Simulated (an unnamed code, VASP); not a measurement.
**Cross-check of CdSe (Cadmoselite) between VASP and the unnamed code**

One calculation is typed for both programs; each brings its own data sets. How far apart do they land? The cell is taken from a series of runs on this material, whose earlier steps may have relaxed, scaled, displaced or heated it; both programs get it as it stands.

Method: plane waves, with VASP 6.6.1 beside it; PBE0, in the unnamed code.

## Step 1: The starting structure

Symmetry: P6_3mc, No. 186, hexagonal system. The conventional cell has a = 4.299 Å, b = 4.299 Å, c = 7.010 Å, α = 90.00°, β = 90.00°, γ = 120.00°. Nearest to Cd lie 4 Se at 2.63 to 2.64 Å. Nearest to Se lie 4 Cd at 2.63 to 2.64 Å. Farther neighbours and most contacts between anions are not listed.

## Step 2: VASP: single point, PBE0

With cell and atoms fixed, the geometry can't cause a difference; cores, projectors, grids and the points listed under the comparison can.

Lines of VASP's logs that name or quote its potential files are left out.

The run reads the wave functions of an earlier VASP run, which isn't shown here.

Input file INCAR:

```
SYSTEM = CdSe
PREC = Accurate
ENCUT = 400
EDIFF = 1E-06
NELM = 100
ISMEAR = 0
SIGMA = 0.02
LREAL = .FALSE.
ALGO = Normal
LHFCALC = .TRUE.
AEXX = 0.25
GGA = PE
LASPH = .TRUE.
NBANDS = 24
PRECFOCK = Fast
LORBIT = 11
LWAVE = .FALSE.
LCHARG = .FALSE.
KPAR = 16
ISIF = 2
```

Input file POSCAR:

```
CdSe
1.0
    4.2990000000      0.0000000000      0.0000000000
   -2.1495000000      3.7230432109      0.0000000000
    0.0000000000      0.0000000000      7.0100000000
Cd Se
2 2
Direct
    0.3333333333      0.6666666667      0.0004192959
    0.6666666667      0.3333333333      0.5004192959
    0.3333333333      0.6666666667      0.3763707041
    0.6666666667      0.3333333333      0.8763707041
```

Input file KPOINTS:

```
Automatic mesh
0
Gamma
6 6 4
0 0 0
```

The projector-augmented-wave data sets are Cd and Se (PBE family, release 64).

Command:

```sh
$ mpirun -np 16 vasp_std
```

Numbers of over 12 decimals in the logs are rounded to 6 here.

The program printed:

```text
[banner, memory and clock lines left out]
running   16 mpi-ranks, on    1 nodes
 distrk:  each k-point on    1 cores,   16 groups
 distr:  one band on    1 cores,    1 groups

 POSCAR found type information on POSCAR CdSe
 POSCAR found :  2 types and       4 ions
|                                                                             |
|           W    W    AA    RRRRR   N    N  II  N    N   GGGG   !!!           |
|           W    W   A  A   R    R  NN   N  II  NN   N  G    G  !!!           |
|           W    W  A    A  R    R  N N  N  II  N N  N  G       !!!           |
|           W WW W  AAAAAA  RRRRR   N  N N  II  N  N N  G  GGG   !            |
|           WW  WW  A    A  R   R   N   NN  II  N   NN  G    G                |
|           W    W  A    A  R    R  N    N  II  N    N   GGGG   !!!           |
|                                                                             |
|     For optimal performance we recommend to set                             |
|       NCORE = 2 up to number-of-cores-per-socket                            |
|     NCORE specifies how many cores store one orbital (NPAR=cpu/NCORE).      |
|     This setting can greatly improve the performance of VASP for DFT.       |
|     The default, NCORE=1 might be grossly inefficient on modern             |
|     multi-core architectures or massively parallel machines. Do your        |
|     Unfortunately you need to use the default for GW and RPA                |
|     calculations (for HF NCORE is supported but not extensively tested      |
|     yet).                                                                   |
|                                                                             |

 LDA part: xc-table for (Slater+PW92), standard interpolation
 found WAVECAR, reading the header
 POSCAR, INCAR and KPOINTS ok, starting setup
 FFT: planning ... GRIDC
 FFT: planning ... GRID_SOFT
 FFT: planning ... GRID
 reading WAVECAR
 the WAVECAR file was read successfully
 initial charge from wavefunction
 entering main loop
       N       E                     dE             d eps       ncg     rms          rms(c)
DAV:   1    -0.147447320070E+02   -0.14745E+02   -0.97225E-01  1008   0.771E+00    0.283E+00
DAV:   2    -0.147630552780E+02   -0.18323E-01   -0.84513E-02  1144   0.290E+00    0.176E+00
DAV:   3    -0.147608490678E+02    0.22062E-02   -0.63531E-03  1184   0.795E-01    0.108E+00
DAV:   4    -0.147599949856E+02    0.85408E-03   -0.91425E-04  1160   0.254E-01    0.640E-01
DAV:   5    -0.147597747912E+02    0.22019E-03   -0.27607E-04  1120   0.103E-01    0.377E-01
DAV:   6    -0.147597200626E+02    0.54729E-04   -0.60506E-05  1192   0.485E-02    0.220E-01
DAV:   7    -0.147596996905E+02    0.20372E-04   -0.87104E-06  1184   0.220E-02    0.127E-01
DAV:   8    -0.147596922874E+02    0.74031E-05   -0.33509E-06  1168   0.130E-02    0.730E-02
DAV:   9    -0.147596900597E+02    0.22277E-05   -0.14113E-06   952   0.779E-03    0.418E-02
DAV:  10    -0.147596894895E+02    0.57024E-06   -0.55897E-07   720   0.497E-03
   1 F= -.14759689E+02 E0= -.14759689E+02  d E =-.657401E-22
```

From OUTCAR (step 2):

```text
ion  position               nearest neighbor table
   1  0.333  0.667  0.000-   4 2.63   4 2.63   4 2.63   3 2.64
   2  0.667  0.333  0.500-   3 2.63   3 2.63   3 2.63   4 2.64
   3  0.333  0.667  0.376-   2 2.63   2 2.63   2 2.63   1 2.64
   4  0.667  0.333  0.876-   1 2.63   1 2.63   1 2.63   2 2.64

  LATTYP: Found a hexagonal cell.
 ALAT       =     4.2990000000
 C/A-ratio  =     1.6306117702

 Subroutine GETGRP returns: Found 12 space group operations
 (whereof  6 operations were pure point group operations)

The static configuration has the point symmetry C_3v.
 The point group associated with its full space group is C_6v.

 Found     21 irreducible k-points:

   k-points           NKPTS =     21   k-points in BZ     NKDIM =    144   number of bands    NBANDS=     24

   dimension x,y,z NGX =    28 NGY =   28 NGZ =   48
   dimension x,y,z NGXF=    56 NGYF=   56 NGZF=   96

   ENCUT  =  400.0 eV  29.40 Ry    5.42 a.u.   7.01  7.01 11.43*2*pi/ulx,y,z

   NELECT =      36.0000    total number of electrons

 k-points in reciprocal lattice and weights: Automatic mesh
   0.00000000  0.00000000  0.00000000       0.007
   0.16666667  0.00000000  0.00000000       0.042
   0.33333333  0.00000000  0.00000000       0.042
   0.50000000  0.00000000  0.00000000       0.021
   0.16666667  0.16666667  0.00000000       0.042
   0.33333333  0.16666667  0.00000000       0.083
   0.33333333  0.33333333  0.00000000       0.014
   0.00000000  0.00000000  0.25000000       0.014
   0.16666667  0.00000000  0.25000000       0.083
[...]
0.33333333  0.16666667  0.50000000       0.083
   0.33333333  0.33333333  0.50000000       0.014

  exchange ACFDT corr.  =         0.00000000  see jH, gK, PRB 81, 115126

 average (electrostatic) potential at core
       1 -33.1316       2 -33.1316       3 -52.2912       4 -52.2912

 E-fermi :   0.1485

 k-point     1 :       0.0000    0.0000    0.0000
  band No.  band energies     occupation
    ...
     14      -0.8242      2.00000
     15      -0.8242      2.00000
     16      -0.0204      2.00000
     17       0.0184      2.00000
     18       0.0184      2.00000
     19       2.2587      0.00000
     20       3.8758      0.00000
     21       7.6210      0.00000
     22       7.6210      0.00000
     23       7.9320      0.00000
    ...

 k-point     2 :       0.1667    0.0000    0.0000
  band No.  band energies     occupation
    ...
     14      -1.9231      2.00000
     15      -1.3790      2.00000
     16      -1.1724      2.00000
     17      -0.2527      2.00000
     18      -0.1959      2.00000
     19       3.5605      0.00000
     20       4.8769      0.00000
     21       6.9583      0.00000
     22       8.0171      0.00000
     23       8.0285      0.00000
    ...

 k-point     3 :       0.3333    0.0000    0.0000
  band No.  band energies     occupation
    ...
     14      -3.2865      2.00000
     15      -2.8610      2.00000
     16      -1.7593      2.00000
     17      -0.9052      2.00000
     18      -0.6174      2.00000
     19       4.7069      0.00000
     20       5.1113      0.00000
     21       6.7305      0.00000
     22       7.6479      0.00000
     23       8.2860      0.00000
    ...

  Total        1.0157022      1.0157022      1.0022631      0.0000000     -0.0000000      0.0000000
  in kB       14.5041891     14.5041891     14.3122790      0.0000000     -0.0000000      0.0000000
  external PRESSURE =      14.4402190 kB  Pullay stress =       0.0000000 kB

  energy-cutoff  :      400.00
  volume of cell :      112.20
      direct lattice vectors                 reciprocal lattice vectors
     4.299000000  0.000000000  0.000000000     0.232612235  0.134298737  0.000000000
    -2.149500000  3.723043211  0.000000000     0.000000000  0.268597473  0.000000000
     0.000000000  0.000000000  7.010000000     0.000000000  0.000000000  0.142653352

 POSITION                                       TOTAL-FORCE (eV/Angst)
 -----------------------------------------------------------------------------------
     -0.00000      2.48203      0.00294         0.000000     -0.000000      0.003618
      2.14950      1.24101      3.50794        -0.000000     -0.000000      0.003618
     -0.00000      2.48203      2.63836         0.000000     -0.000000     -0.003618
      2.14950      1.24101      6.14336         0.000000      0.000000     -0.003618
 -----------------------------------------------------------------------------------
    total drift:                               -0.000006     -0.000003     -0.000156

  FREE ENERGIE OF THE ION-ELECTRON SYSTEM (eV)
  ---------------------------------------------------
  free  energy   TOTEN  =       -14.7596894895 eV

  energy  without entropy=      -14.7596894895  energy(sigma->0) =      -14.75968949

 total charge
# of ion       s       p       d       tot
------------------------------------------
    1        0.415   0.313   9.593  10.321
    2        0.415   0.313   9.593  10.321
    3        1.447   2.463   0.020   3.930
    4        1.447   2.463   0.020   3.930
--------------------------------------------------
tot          3.723   5.553  19.227  28.503

[... 3 further parts left out ...]
```

The run ends at a pressure of 1.44 GPa, with forces up to 0.0036 eV/Å.

## Step 3: unnamed code: single point, PBE0

The unnamed code runs on its default PAW (the set named soft_2) files.

The same cell, functional, mesh and smearing now go to the unnamed code, which takes its cutoff from its data sets.

Input file input.yaml:

```yaml
crystal:
  lattice:
    - [4.299, 0.0, 0.0]
    - [-2.1495, 3.7230432109, 0.0]
    - [0.0, 0.0, 7.01]
  atoms:
    - { symbol: Cd, position: [0.3333333333, 0.6666666667, 0.0004192959] }
    - { symbol: Cd, position: [0.6666666667, 0.3333333333, 0.5004192959] }
    - { symbol: Se, position: [0.3333333333, 0.6666666667, 0.3763707041] }
    - { symbol: Se, position: [0.6666666667, 0.3333333333, 0.8763707041] }
kpoints:
  mp_grid: { grid: [6, 6, 4] }
  band_path:
    path:
      - [0.0, 0.0, 0.0]
      - [0.5, 0.0, 0.0]
      - [0.33333333, 0.33333333, 0.0]
      - [0.0, 0.0, 0.5]
      - [0.5, 0.0, 0.5]
      - [0.33333333, 0.33333333, 0.5]
    npoints: 1
hamiltonian:
  xc: pbe0
scf:
  occupations: { method: gaussian, width: 0.02 }
  n_extra_bands: 6
output:
  eigenvalues: true
  populations: true
```

Command:

```sh
$ dft run input.yaml --threads 8 --pin off --max-ram 16384MiB --backend cpu --events-out ev --progress --plain --runs-dir out
```

The program printed:

```text
scf.n_extra_bands = 6 over 36 filled bands (N_el = 72.0): the run solves 42 bands
Engine: dft, aarch64-unknown-linux-gnu
Pseudopotentials: kind: paw
Pseudopotential: Cd, paw, valence charge 20, recommended cutoff 420 eV (normal), Cd.paw
Pseudopotential: Se, paw, valence charge 16, recommended cutoff 420 eV (normal), Se.paw
Functional definition: PBE0
  parameter a = 0.25
  parameter kappa = 0.804
  parameter beta = 0.066725
  exchange = (1 - a)*pbe_x(kappa = kappa, mu = beta*pi^2/3) + a*exact_x
  correlation = pbe_c(beta = beta)
Crystal: 4 atoms, lattice volume = 112.198 Å³
Basis set: ecut = 420 eV, 2189 PW (Γ)
Bands: 42, of which v1, the nominal top of the filled ones, is band 36 counted from 1 (35 counted from 0)
Symmetry: 12 space group operations
Space group: P63mc (ITA 186), of the structure as read, at distance tolerance 4.8e-5 Å
k-points: 21 of 144 (time reversal used)
Non-local potential: Cd, projectors of the file, l = 0: 3, l = 1: 2, l = 2: 2, l = 3: 1
Non-local potential: Se, projectors of the file, l = 0: 2, l = 1: 2, l = 2: 3, l = 3: 1
PAW form: soft (Blöchl's): semilocal exchange-correlation on the pseudo side does not see the compensation charge
PAW frozen core: Cd, regenerated for the run's functional, and the local potential with it (the file was generated under x = pbe(κ = 0.804, μ = 0.219515), c = pbe(β = 0.066725))
PAW frozen core: Se, regenerated for the run's functional, and the local potential with it (the file was generated under x = pbe(κ = 0.804, μ = 0.219515), c = pbe(β = 0.066725))
PAW one-centre angular grid: Cd, 590 points (default); XC on 64 Gauss nodes
PAW one-centre angular grid: Se, 590 points (default); XC on 64 Gauss nodes
Initial density: superposition of atomic densities (neutral atoms: chi_scale 0, normalization atom), corrected by the library's trained network
Initial wavefunctions: pseudopotential atomic-orbital guess
Functional: x = pbe(κ = 0.804, μ = 0.219515), c = pbe(β = 0.066725), warm-up for x = 0.75 pbe(κ = 0.804, μ = 0.219515) + 0.25 exact, c = pbe(β = 0.066725)
SCF iter   1: F=—  HF=-27449.522354 eV  |F-HF|=—  |Δ(HF+E_count)|=         —  Δρ=1.28e-3  dr2=2.66e-3  ethr=1.77e-3  ⟨swp⟩=7.3  Hψ=3579  notcnv=0
preconditioner: auto → none  [insulator: Δε(μ)=0.659 eV  Ē_g=11.457 eV  σ=0.020 eV  W_gap=1.00  n_scr=34 (ndim 8)  ℏωp=21.0 eV  f_vac=0.200  D(μ)=0.00/eV (n_scr^D=0)]
iter 2 solved again at ethr=1.14e-7 eV; its pass at ethr=3.69e-6 eV (dr2=8.21e-5 eV) is discarded
SCF iter   2: F=—  HF=-27449.521844 eV  |F-HF|=—  |Δ(HF+E_count)|=   5.10e-4  Δρ=3.11e-4  dr2=8.15e-5  ethr=1.14e-7  ⟨swp⟩=3.0  Hψ=4242  notcnv=0
SCF iter   3: F=-27449.521945 eV  HF=-27449.521901 eV  |F-HF|=4.39e-5  |Δ(HF+E_count)|=   5.68e-5  Δρ=1.41e-4  dr2=1.71e-5  ethr=1.13e-7  ⟨swp⟩=3.3  Hψ=2033  notcnv=0
SCF 1 stopped early in 3 iterations: F = -27449.521945 eV  dr2 = 1.71e-5
  greatest PAW one-centre occupation: 1.000 electrons in one spin orbital (limit 2), on the Cd atom at site 1 (counted from 0), in its partial waves of l = 0
Initial density: handed on by an earlier stage of this run
Initial wavefunctions: those handed on with the density
Functional: x = 0.75 pbe(κ = 0.804, μ = 0.219515) + 0.25 exact, c = pbe(β = 0.066725)
Frozen-core exchange: fock
SCF iter   1: F=—  HF=-27458.803289 eV  |F-HF|=—  |Δ(HF+E_count)|=         —  Δρ=5.66e-3  dr2=2.70e-2  ethr=2.37e-7  ⟨swp⟩=8.0  Hψ=4339  notcnv=0
preconditioner: auto → none  [insulator: Δε(μ)=2.113 eV  Ē_g=14.119 eV  σ=0.020 eV  W_gap=1.00  n_scr=34 (ndim 8)  ℏωp=21.0 eV  f_vac=0.199  D(μ)=0.00/eV (n_scr^D=0)]
SCF iter   2: F=—  HF=-27458.789754 eV  |F-HF|=—  |Δ(HF+E_count)|=   1.35e-2  Δρ=2.28e-3  dr2=5.04e-3  ethr=2.37e-7  ⟨swp⟩=4.0  Hψ=3121  notcnv=0
SCF iter   3: F=—  HF=-27458.813453 eV  |F-HF|=—  |Δ(HF+E_count)|=   2.37e-2  Δρ=1.62e-3  dr2=1.95e-3  ethr=2.37e-7  ⟨swp⟩=4.0  Hψ=3238  notcnv=0
SCF iter   4: F=—  HF=-27458.813078 eV  |F-HF|=—  |Δ(HF+E_count)|=   3.76e-4  Δρ=4.80e-4  dr2=2.48e-4  ethr=2.37e-7  ⟨swp⟩=4.0  Hψ=2632  notcnv=0
SCF iter   5: F=—  HF=-27458.813759 eV  |F-HF|=—  |Δ(HF+E_count)|=   6.81e-4  Δρ=2.12e-4  dr2=7.09e-5  ethr=1.71e-7  ⟨swp⟩=3.7  Hψ=2128  notcnv=0
SCF iter   6: F=-27458.813737 eV  HF=-27458.813738 eV  |F-HF|=1.35e-6  |Δ(HF+E_count)|=   2.02e-5  Δρ=3.43e-5  dr2=1.39e-5  ethr=8.10e-8  ⟨swp⟩=3.0  Hψ=1806  notcnv=0
SCF 2 stopped early in 6 iterations: F = -27458.813737 eV  dr2 = 1.39e-5
  greatest PAW one-centre occupation: 1.001 electrons in one spin orbital (limit 2), on the Cd atom at site 1 (counted from 0), in its partial waves of l = 1
hybrid outer 1: dexx = +2.872e-2 eV, tail = 1.56e-4 eV
Frozen-core exchange: fock
SCF iter   1: F=—  HF=-27458.814370 eV  |F-HF|=—  |Δ(HF+E_count)|=         —  Δρ=5.44e-5  dr2=1.27e-6  ethr=1.08e-6  ⟨swp⟩=4.6  Hψ=1941  notcnv=0
preconditioner: auto → none  [insulator: Δε(μ)=2.218 eV  Ē_g=14.078 eV  σ=0.020 eV  W_gap=1.00  n_scr=34 (ndim 8)  ℏωp=21.0 eV  f_vac=0.202  D(μ)=0.00/eV (n_scr^D=0)]
SCF iter   2: F=—  HF=-27458.814372 eV  |F-HF|=—  |Δ(HF+E_count)|=   2.41e-6  Δρ=2.67e-5  dr2=7.63e-7  ethr=1.35e-9  ⟨swp⟩=4.0  Hψ=3039  notcnv=0
SCF iter   3: F=—  HF=-27458.814372 eV  |F-HF|=—  |Δ(HF+E_count)|=   1.28e-7  Δρ=1.19e-5  dr2=3.36e-7  ethr=6.37e-10  ⟨swp⟩=3.0  Hψ=1853  notcnv=0
SCF iter   4: F=-27458.814373 eV  HF=-27458.814373 eV  |F-HF|=7.03e-8  |Δ(HF+E_count)|=   1.46e-6  Δρ=5.78e-6  dr2=6.73e-8  ethr=7.71e-11  ⟨swp⟩=4.2  Hψ=3010  notcnv=0  defer=2
SCF 3 converged in 4 iterations: F = -27458.814373 eV  dr2 = 6.73e-8
hybrid outer 2: dexx = +2.246e-6 eV, tail = 3.24e-7 eV, Δε = 3.67e-3 eV (about 2.53e-4 eV left of the loop's levels)
NSCF: frozen V_eff on 6 k-points
hybrid SCF converged: 2 outer / 10 inner (+3 warm-up), last move |dexx| = 2.25e-6 eV, tail = 3.24e-7 eV
Stability not checked: this state was not tested for a lower state beside it, because the functional holds exact exchange (a hybrid, or Hartree-Fock), whose exchange loop this test does not read (fock_operator; see scf.lower_state_search)
Free energy (F): -27458.814374 eV
Frozen-core exchange: fock
Harris-Foulkes:  -27458.814374 eV  (|F-HF|=7.03e-8)
Internal energy: -27458.814374 eV  (E = F + TS)
E sigma→0 (E₀):  -27458.814374 eV
Fermi energy:    7.707349 eV
--- Per-component energies (eV) ---
  E_band       = -2017.108726
  E_kinetic    = 1248.844380
  E_local      = -12770.375731  (includes V_loc(G=0)·N_el)
  E_nonlocal   = -1123.894975
  E_hartree    = 6080.486721
  E_xc         = -432.702426
  E_vxc        = -492.949897  (∫ρ·V_xc dr)
  E_exx        = -343.273700  (= α·E_x^exact, valence–valence)
  E_paw        = -11783.483010  (= ΣΔE_a)
  E_vpaw       = -353.163979  (= ΣTr[D̂ρ^β])
  E_aug_tail   = -0.001173  (compensation charges beyond the density's cutoff)
  E_ewald      = -8331.002076
  E_core_change = -3.412383  (= ΣΔE_core)
  E_smearing   = -0.000000  (= −TS)
  E_closure    = -0.000000  (closes the sum)
  Σ components = -27458.814374   (vs F -27458.814374, Δ=0.00e0)
--- Band table (eV; the first three rows and the last of 21) ---
  k-point 0: bands = [... 32 lower, 5.7526, 6.5563, 6.5977, 6.5977, 8.8169, 10.4360, 14.1885, 14.1885, ... 2 higher]
  k-point 1: bands = [... 32 lower, 5.8664, 5.8664, 6.4619, 6.4619, 9.8274, 10.5366, 14.0408, 14.2749, ... 2 higher]
  k-point 2: bands = [... 32 lower, 6.1536, 6.1536, 6.1536, 6.1536, 10.6074, 10.6074, 14.1727, 14.1727, ... 2 higher]
  k-point 20: bands = [... 32 lower, 3.9059, 3.9059, 5.3648, 5.3648, 12.0696, 12.0696, 14.0027, 14.0027, ... 2 higher]
--- Löwdin populations: 4 sites ---
  site symbol       q [e]
     0     Cd     18.7131
     1     Cd     18.7131
     2     Se     17.1045
     3     Se     17.1045
  spilling = 0.005066 (of n_electrons = 72.000000)
```

Wall time 89 s (8 threads of Arm Neoverse N1, shared host); peak memory 3.6 GiB.

In the SCF lines HF is the Harris–Foulkes energy and dr2 the Hartree energy of the density residual, in eV; the loop may stop once dr2 is under the threshold and the program's other checks hold. Hψ counts applications of the Hamiltonian.

## Step 4: Differences

Known differences besides the potentials themselves: exact exchange at q = 0 is treated differently, which shows on coarse meshes; VASP keeps PBE cores, the unnamed code makes them for the functional; the data sets hold 72 valence electrons in the unnamed code (on its default PAW (the set named soft_2) files) and 36 in VASP; the cutoff is 420 eV in the unnamed code and 400 eV in VASP; VASP takes a coarser grid for exact exchange (PRECFOCK = Fast). Total energies have different zeros and are not compared.

Both answers:

```csv
quantity,unnamed code,VASP,difference
gap on the k mesh (eV),2.219,2.240,-0.021
```

A gap on the mesh is an upper bound, since the band edges may lie between its points.

## Step 5: Summary of results

| Item | Value |
| --- | --- |
| difference in gap on the k mesh (single point, PBE0) | -0.021 eV |

The difference in gap on the k mesh is -0.021 eV (single point, PBE0), within the 0.08 eV picked in this series as the mark of a large difference. The data sets hold unlike numbers of valence electrons (72 in the unnamed code and 36 in VASP), so part of the differences may come from the potentials. How closely two codes agree says nothing of how well the functional describes the real material.

[Lines on the potential files, build, host, timing and source positions are cut from VASP's logs without a mark.]

[Logs are printed without paths, hosts, clocks, repeated set-up lines and the standing remarks that a program may print on its own settings, such as how far it seeks lower states.]

[Hosts, paths, dates, database ids (printed as entryN), source tags and the programs' standing remarks are cut or masked in the printed files.]

[VASP runs that did not converge can be left out without a line of their own.]
